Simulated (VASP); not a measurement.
# SrZn2Sb2 in VASP: reference runs

Aim: a first look at SrZn2Sb2 with PBE, on the cell as given.

Program: VASP 6.6.1. These are calculated values, not measurements. Logs are shortened: lines on timing, memory, paths and dates and some standing lists are left out, and cuts for length are marked.

## (1) The cell of the first run

The cell holds a slab with vacuum, 10 atoms: a = 4.500 Å, b = 4.500 Å, c = 28.409 Å, α = 90.00°, β = 90.00°, γ = 120.00°.

## (2) Single point, PBE (the (0 0 1) slab of SrZn2Sb2, cut from the database cell, not relaxed)

INCAR reads:

```
ALGO = Normal ; DIPOL = 0.5 0.5 0.500
EDIFF = 1E-7 ; ENCUT = 520
GGA = PE ; IDIPOL = 3
ISIF = 2 ; ISMEAR = -1
LASPH = T ; LCHARG = T
LDIPOL = T ; LELF = T
LREAL = F ; LVACPOTAV = T
LVHAR = T ; LWAVE = F
NBANDS = 55 ; NELM = 100
PREC = Accurate ; SIGMA = 0.05
```

KPOINTS reads:

```
k-points
0
Gamma
  7 7 1
```

POSCAR reads:

```
SrZn2Sb2
1.0
    4.4999981307      0.0000000000      0.0000000000
   -2.2499990654      3.8971126981      0.0000000000
    0.0000000000      0.0000000000     28.4088648000
Zn Sb Sr
4 4 2
Direct
    0.3333333333      0.6666666666      0.2640021012
    0.6666666667      0.3333333334      0.4643925371
    0.3333333333      0.6666666666      0.5356074629
    0.6666666667      0.3333333334      0.7359978988
    0.6666666667      0.3333333334      0.2911897979
    0.3333333333      0.6666666666      0.4372048404
    0.6666666667      0.3333333334      0.5627951596
    0.3333333333      0.6666666666      0.7088102021
    0.0000000000      0.0000000000      0.3641973191
    0.0000000000      0.0000000000      0.6358026809
```

Potentials or basis: VASP PAW PBE potentials, release 64 (Zn, Sb, Sr_sv).

On the command line:

```
$ cat potpaw_PBE.64/Zn/POTCAR potpaw_PBE.64/Sb/POTCAR potpaw_PBE.64/Sr_sv/POTCAR > POTCAR
$ mpirun -np 1 vasp_std > vasp.out
```

OUTCAR:

```text
EDIFF = 1E-7
   ENCUT = 520
   GGA = PE
   ISIF = 2
   ISMEAR = -1
   LASPH = T
   LREAL = F
   NELM = 100
   PREC = Accurate

 ion  position               nearest neighbor table
   1  0.333  0.667  0.264-   5 2.71   5 2.71   5 2.71   9 3.85   9 3.85   9 3.85
   2  0.667  0.333  0.464-   6 2.71   6 2.71   6 2.71   7 2.80   9 3.85   9 3.85   9 3.85
   3  0.333  0.667  0.536-   7 2.71   7 2.71   7 2.71   6 2.80  10 3.85  10 3.85  10 3.85
   4  0.667  0.333  0.736-   8 2.71   8 2.71   8 2.71  10 3.85  10 3.85  10 3.85
   5  0.667  0.333  0.291-   1 2.71   1 2.71   1 2.71   9 3.32   9 3.32   9 3.32
   6  0.333  0.667  0.437-   2 2.71   2 2.71   2 2.71   3 2.80   9 3.32   9 3.32   9 3.32
   7  0.667  0.333  0.563-   3 2.71   3 2.71   3 2.71   2 2.80  10 3.32  10 3.32  10 3.32
   8  0.333  0.667  0.709-   4 2.71   4 2.71   4 2.71  10 3.32  10 3.32  10 3.32
   9  0.000  0.000  0.364-   5 3.32   5 3.32   5 3.32   6 3.32   6 3.32   6 3.32   1 3.85   1 3.85
                             1 3.85   2 3.85   2 3.85   2 3.85
  10  0.000  0.000  0.636-   8 3.32   8 3.32   8 3.32   7 3.32   7 3.32   7 3.32   4 3.85   4 3.85
                             4 3.85   3 3.85   3 3.85   3 3.85

  LATTYP: Found a hexagonal cell.
 ALAT       =     4.4999981307
 C/A-ratio  =     6.3130836891

  Lattice vectors:

 A1 = (   4.4999981307,   0.0000000000,   0.0000000000)
 A2 = (  -2.2499990654,   3.8971126981,   0.0000000000)
 A3 = (   0.0000000000,   0.0000000000,  28.4088648000)

Analysis of symmetry for initial positions (statically):
=====================================================================
 Subroutine PRICEL returns:
 Original cell was already a primitive cell.

 Routine SETGRP: Setting up the symmetry group for a
 hexagonal supercell.

 Subroutine GETGRP returns: Found 12 space group operations
 (whereof 12 operations were pure point group operations)
 out of a pool of 24 trial point group operations.

The static configuration has the point symmetry D_3d.

Analysis of symmetry for dynamics (positions and initial velocities):
=====================================================================
 Subroutine PRICEL returns:
 Original cell was already a primitive cell.

 Routine SETGRP: Setting up the symmetry group for a
 hexagonal supercell.

 Subroutine GETGRP returns: Found 12 space group operations
 (whereof 12 operations were pure point group operations)
 out of a pool of 24 trial point group operations.

The dynamic configuration has the point symmetry D_3d.

 Subroutine INISYM returns: Found 12 space group operations
 (whereof 12 operations are pure point group operations),
 and found     1 'primitive' translations

----------------------------------------------------------------------------------------

                                     Primitive cell

  volume of cell :     498.2063

  direct lattice vectors                    reciprocal lattice vectors
     4.499998131  0.000000000  0.000000000     0.222222315  0.128300113  0.000000000
    -2.249999065  3.897112698  0.000000000     0.000000000  0.256600226  0.000000000
     0.000000000  0.000000000 28.408864800     0.000000000  0.000000000  0.035200280

  length of vectors
     4.499998131  4.499998131 28.408864800     0.256600226  0.256600226  0.035200280

  position of ions in fractional coordinates (direct lattice)
     0.333333333  0.666666667  0.264002101
     0.666666667  0.333333333  0.464392537
     0.333333333  0.666666667  0.535607463
     0.666666667  0.333333333  0.735997899
     0.666666667  0.333333333  0.291189798
     0.333333333  0.666666667  0.437204840
     0.666666667  0.333333333  0.562795160
     0.333333333  0.666666667  0.708810202
     0.000000000  0.000000000  0.364197319
     0.000000000  0.000000000  0.635802681

  ion indices of the primitive-cell ions
   primitive index   ion index
                 1           1
                 2           2
                 3           3
                 4           4
                 5           5
                 6           6
                 7           7
                 8           8
                 9           9
                10          10

----------------------------------------------------------------------------------------

 KPOINTS: k-points

Automatic generation of k-mesh.
 Grid dimensions read from file:
 generate k-points for:    7    7    1

 Generating k-lattice:

  Cartesian coordinates                     Fractional coordinates (reciprocal lattice)
     0.031746045  0.018328588  0.000000000     0.142857143  0.000000000  0.000000000
     0.000000000  0.036657175  0.000000000     0.000000000  0.142857143  0.000000000
     0.000000000  0.000000000  0.035200280     0.000000000  0.000000000  1.000000000

  Length of vectors
     0.036657175  0.036657175  0.035200280

  Shift w.r.t. Gamma in fractional coordinates (k-lattice)
     0.000000000  0.000000000  0.000000000

 Subroutine IBZKPT returns following result:
 ===========================================

 Found      8 irreducible k-points:

 Following reciprocal coordinates:
            Coordinates               Weight
  0.000000  0.000000  0.000000      1.000000
  0.142857  0.000000  0.000000      6.000000
  0.285714  0.000000  0.000000      6.000000
  0.428571 -0.000000  0.000000      6.000000
  0.142857  0.142857  0.000000      6.000000
  0.285714  0.142857  0.000000     12.000000
  0.428571  0.142857  0.000000      6.000000
  0.285714  0.285714  0.000000      6.000000
   k-points           NKPTS =      8   k-points in BZ     NKDIM =      8   number of bands    NBANDS=     55
   number of dos      NEDOS =    301   number of ions     NIONS =     10
   total plane-waves  NPLWV = 279936
   dimension x,y,z NGX =    36 NGY =   36 NGZ =  216
   dimension x,y,z NGXF=    72 NGYF=   72 NGZF=  432
   ions per type =               4   4   2
   NGX,Y,Z   is equivalent  to a cutoff of  13.30, 13.30, 12.64 a.u.
   NGXF,Y,Z  is equivalent  to a cutoff of  26.60, 26.60, 25.28 a.u.
 SYSTEM =  unknown system
   PREC   = accura    normal or accurate (medium, high low for compatibility)
   ISTART =      0    job   : 0-new  1-cont  2-samecut
   ICHARG =      2    charge: 1-file 2-atom 10-const
   ISPIN  =      1    spin polarized calculation?
   LNONCOLLINEAR =      F non collinear calculations
   LSORBIT =      F    spin-orbit coupling
   LASPH  =      T    aspherical Exc in radial PAW
   ENCUT  =  520.0 eV  38.22 Ry    6.18 a.u.   8.37  8.37 52.82*2*pi/ulx,y,z
   NELM   =    100;   NELMIN=  2; NELMDL= -5     # of ELM steps
   EDIFF  = 0.1E-06   stopping-criterion for ELM
   LREAL  =      F    real-space projection
   EDIFFG = 0.1E-05   stopping-criterion for IOM
   NSW    =      0    number of steps for IOM
   IBRION =     -1    ionic relax: 0-MD 1-quasi-New 2-CG
   NFREE  =      0    steps in history (QN), initial steepest desc. (CG)
   ISIF   =      2    stress and relaxation
   ISYM   =      2    0-nonsym 1-usesym 2-fastsym
   POTIM  = 0.5000    time-step for ionic-motion
   TEBEG  =    0.0;   TEEND  =   0.0 temperature during run
   PSTRESS=    0.0 pullay stress
   NELECT =      88.0000    total number of electrons
   NUPDOWN=      -1.0000    fix difference up-down
   EMIN   =  10.00;   EMAX   =-10.00  energy-range for DOS
   EFERMI =   0.00;   METHOD = LEGACY
   ISMEAR =    -1;   SIGMA  =   0.05  broadening in eV -4-tet -1-fermi 0-gaus
   EFERMI_NEDOS =   21; number of points for ismear=-14 and -15
   IALGO  =     38    algorithm
   IMIX   =      4    mixing-type and parameters
     AMIX     =   0.40;   BMIX     =  1.00
     AMIX_MAG =   1.60;   BMIX_MAG =  1.00
  volume/ion in A,a.u.               =      49.82       336.21
  Fermi-wavevector in a.u.,A,eV,Ry     =   0.918543  1.735794 11.479516  0.843721
  Thomas-Fermi vector in A             =   2.043636
   LORBIT       =      0    0 simple, 1 ext, 2 COOP (PROOUT), +10 PAW based schemes
   GGA     = PE    functional components
   LHFCALC =     F    Hartree Fock is set to
   AEXX    =    0.0000 exact exchange contribution
   IVDW    =     0    specifies the selected vdW correction
   LEPSILON=     F    determine dielectric tensor
   LRPA    =     F    only Hartree local field effects (RPA)
 non-spin polarized calculation
  energy-cutoff  :      520.00
  volume of cell :      498.21
 maximum number of plane-waves:     13503
 NGX is ok and might be reduce to    36
   NGX = 17   NGY = 17   NGZ =105

 dipolmoment           0.000000      0.000000      0.000000 electrons x Angstroem

 number of electron      87.9999976 magnetization

 dipolmoment           0.000000      0.000000     -0.000000 electrons x Angstroem

 Free energy of the ion-electron system (eV)
  ---------------------------------------------------
  ext. energy  EPLUGINS =         0.00000000
  ---------------------------------------------------
  free energy    TOTEN  =       -28.13175962 eV

  energy without entropy =      -28.12863607  energy(sigma->0) =      -28.13019784

 E-fermi :   0.6410     XC(G=0):  -5.6048

 val. band max:        0.6387899005   @ k =   0.0000   0.0000   0.0000
 cond. band min:       1.0759776917   @ k =   0.4286  -0.0000   0.0000
 fundamental gap:      0.4371877912
 Fermi energy:         0.6410100904

 k-point     1 :       0.0000    0.0000    0.0000
  band No.  band energies     occupation
      1     -35.2067      2.00000
      2     -35.2067      2.00000
      3     -17.3096      2.00000
      4     -17.3091      2.00000
      5     -17.1967      2.00000
      6     -17.1967      2.00000
[... 47 lines left out ...]
     54       3.1179      0.00000
     55       3.7099      0.00000

 k-point     2 :       0.1429    0.0000    0.0000
  band No.  band energies     occupation
      1     -35.2056      2.00000
      2     -35.2056      2.00000
      3     -17.3025      2.00000
      4     -17.3021      2.00000
      5     -17.2205      2.00000
      6     -17.2204      2.00000
[... 47 lines left out ...]
     54       3.6897      0.00000
     55       3.7198      0.00000

 k-point     3 :       0.2857    0.0000    0.0000
  band No.  band energies     occupation
      1     -35.2034      2.00000
      2     -35.2034      2.00000
      3     -17.2876      2.00000
      4     -17.2874      2.00000
      5     -17.2720      2.00000
      6     -17.2719      2.00000
[... 47 lines left out ...]
     54       4.0760      0.00000
     55       4.3567      0.00000

 k-point     4 :       0.4286   -0.0000    0.0000
  band No.  band energies     occupation
      1     -35.2015      2.00000
      2     -35.2015      2.00000
      3     -17.3149      2.00000
      4     -17.3148      2.00000
      5     -17.2731      2.00000
      6     -17.2730      2.00000
[... 47 lines left out ...]
     54       4.3702      0.00000
     55       4.9009      0.00000

 k-point     5 :       0.1429    0.1429    0.0000
  band No.  band energies     occupation
      1     -35.2040      2.00000
      2     -35.2040      2.00000
      3     -17.2911      2.00000
      4     -17.2909      2.00000
      5     -17.2551      2.00000
      6     -17.2550      2.00000
[... 47 lines left out ...]
     54       3.9650      0.00000
     55       4.0929      0.00000

 k-point     6 :       0.2857    0.1429    0.0000
  band No.  band energies     occupation
      1     -35.2019      2.00000
      2     -35.2019      2.00000
      3     -17.2953      2.00000
      4     -17.2952      2.00000
      5     -17.2764      2.00000
      6     -17.2763      2.00000
[... 47 lines left out ...]
     54       4.3485      0.00000
     55       4.4435      0.00000

 k-point     7 :       0.4286    0.1429    0.0000
  band No.  band energies     occupation
      1     -35.2010      2.00000
      2     -35.2010      2.00000
      3     -17.3124      2.00000
      4     -17.3123      2.00000
      5     -17.2699      2.00000
      6     -17.2698      2.00000
[... 47 lines left out ...]
     54       4.7602      0.00000
     55       4.7972      0.00000

 k-point     8 :       0.2857    0.2857    0.0000
  band No.  band energies     occupation
      1     -35.2008      2.00000
      2     -35.2008      2.00000
      3     -17.2947      2.00000
      4     -17.2946      2.00000
      5     -17.2694      2.00000
      6     -17.2694      2.00000
[... 47 lines left out ...]
     54       4.4785      0.00000
     55       4.7111      0.00000

------------------------ aborting loop because EDIFF is reached ----------------------------------------

  FORCE on cell =-STRESS in cart. coord.  units (eV):
  Direction    XX          YY          ZZ          XY          YZ          ZX
  --------------------------------------------------------------------------------------
  -------------------------------------------------------------------------------------
  Total        1.5583300      1.5583300      0.6053435     -0.0000000      0.0000000      0.0000000
  in kB        5.0114205      5.0114205      1.9467191     -0.0000000      0.0000000      0.0000000
  external PRESSURE =       3.9898534 kB  Pullay stress =       0.0000000 kB

 VOLUME and BASIS-vectors are now :
 -----------------------------------------------------------------------------
  energy-cutoff  :      520.00
  volume of cell :      498.21
      direct lattice vectors                 reciprocal lattice vectors
     4.499998131  0.000000000  0.000000000     0.222222315  0.128300113  0.000000000
    -2.249999065  3.897112698  0.000000000     0.000000000  0.256600226  0.000000000
     0.000000000  0.000000000 28.408864800     0.000000000  0.000000000  0.035200280

 POSITION                                       TOTAL-FORCE (eV/Angst)
 -----------------------------------------------------------------------------------
     -0.00000      2.59808      7.50000        -0.000000     -0.000000      0.748056
      2.25000      1.29904     13.19286         0.000000     -0.000000     -0.043054
     -0.00000      2.59808     15.21600        -0.000000      0.000000      0.043054
      2.25000      1.29904     20.90886        -0.000000      0.000000     -0.748056
      2.25000      1.29904      8.27237        -0.000000      0.000000     -0.975516
     -0.00000      2.59808     12.42049        -0.000000     -0.000000      0.016559
      2.25000      1.29904     15.98837         0.000000      0.000000     -0.016559
     -0.00000      2.59808     20.13649        -0.000000      0.000000      0.975516
      0.00000      0.00000     10.34643        -0.000000      0.000000      0.123550
      0.00000      0.00000     18.06243        -0.000000      0.000000     -0.123550
 -----------------------------------------------------------------------------------
    total drift:                                0.000000      0.000000     -0.000000

  FREE ENERGIE OF THE ION-ELECTRON SYSTEM (eV)
  ---------------------------------------------------
  free  energy   TOTEN  =       -28.1317596195 eV

  energy  without entropy=      -28.1286360651  energy(sigma->0) =      -28.13019784

 vacuum level on the upper side and lower side of the slab         4.387         4.387
```

Wall time 11 min (1 thread of Intel Xeon Platinum 8488C (Sapphire Rapids), shared host); peak memory 0.71 GiB.

What came out:

| Quantity | Value |
| --- | --- |
| Free energy | -28.1318 eV |
| Largest force | 0.976 eV/Å |
| Band gap on the k mesh | none (metal or under the smearing width) |
| Work function of the upper face | 3.75 eV |
| Work function of the lower face | 3.75 eV |

Forces on the atoms (eV/Å):
```
Zn   0.000  0.000  0.748
Zn   0.000  0.000 -0.043
Zn   0.000  0.000  0.043
Zn   0.000  0.000 -0.748
Sb   0.000  0.000 -0.976
Sb   0.000  0.000  0.017
Sb   0.000  0.000 -0.017
Sb   0.000  0.000  0.976
Sr   0.000  0.000  0.124
Sr   0.000  0.000 -0.124
```
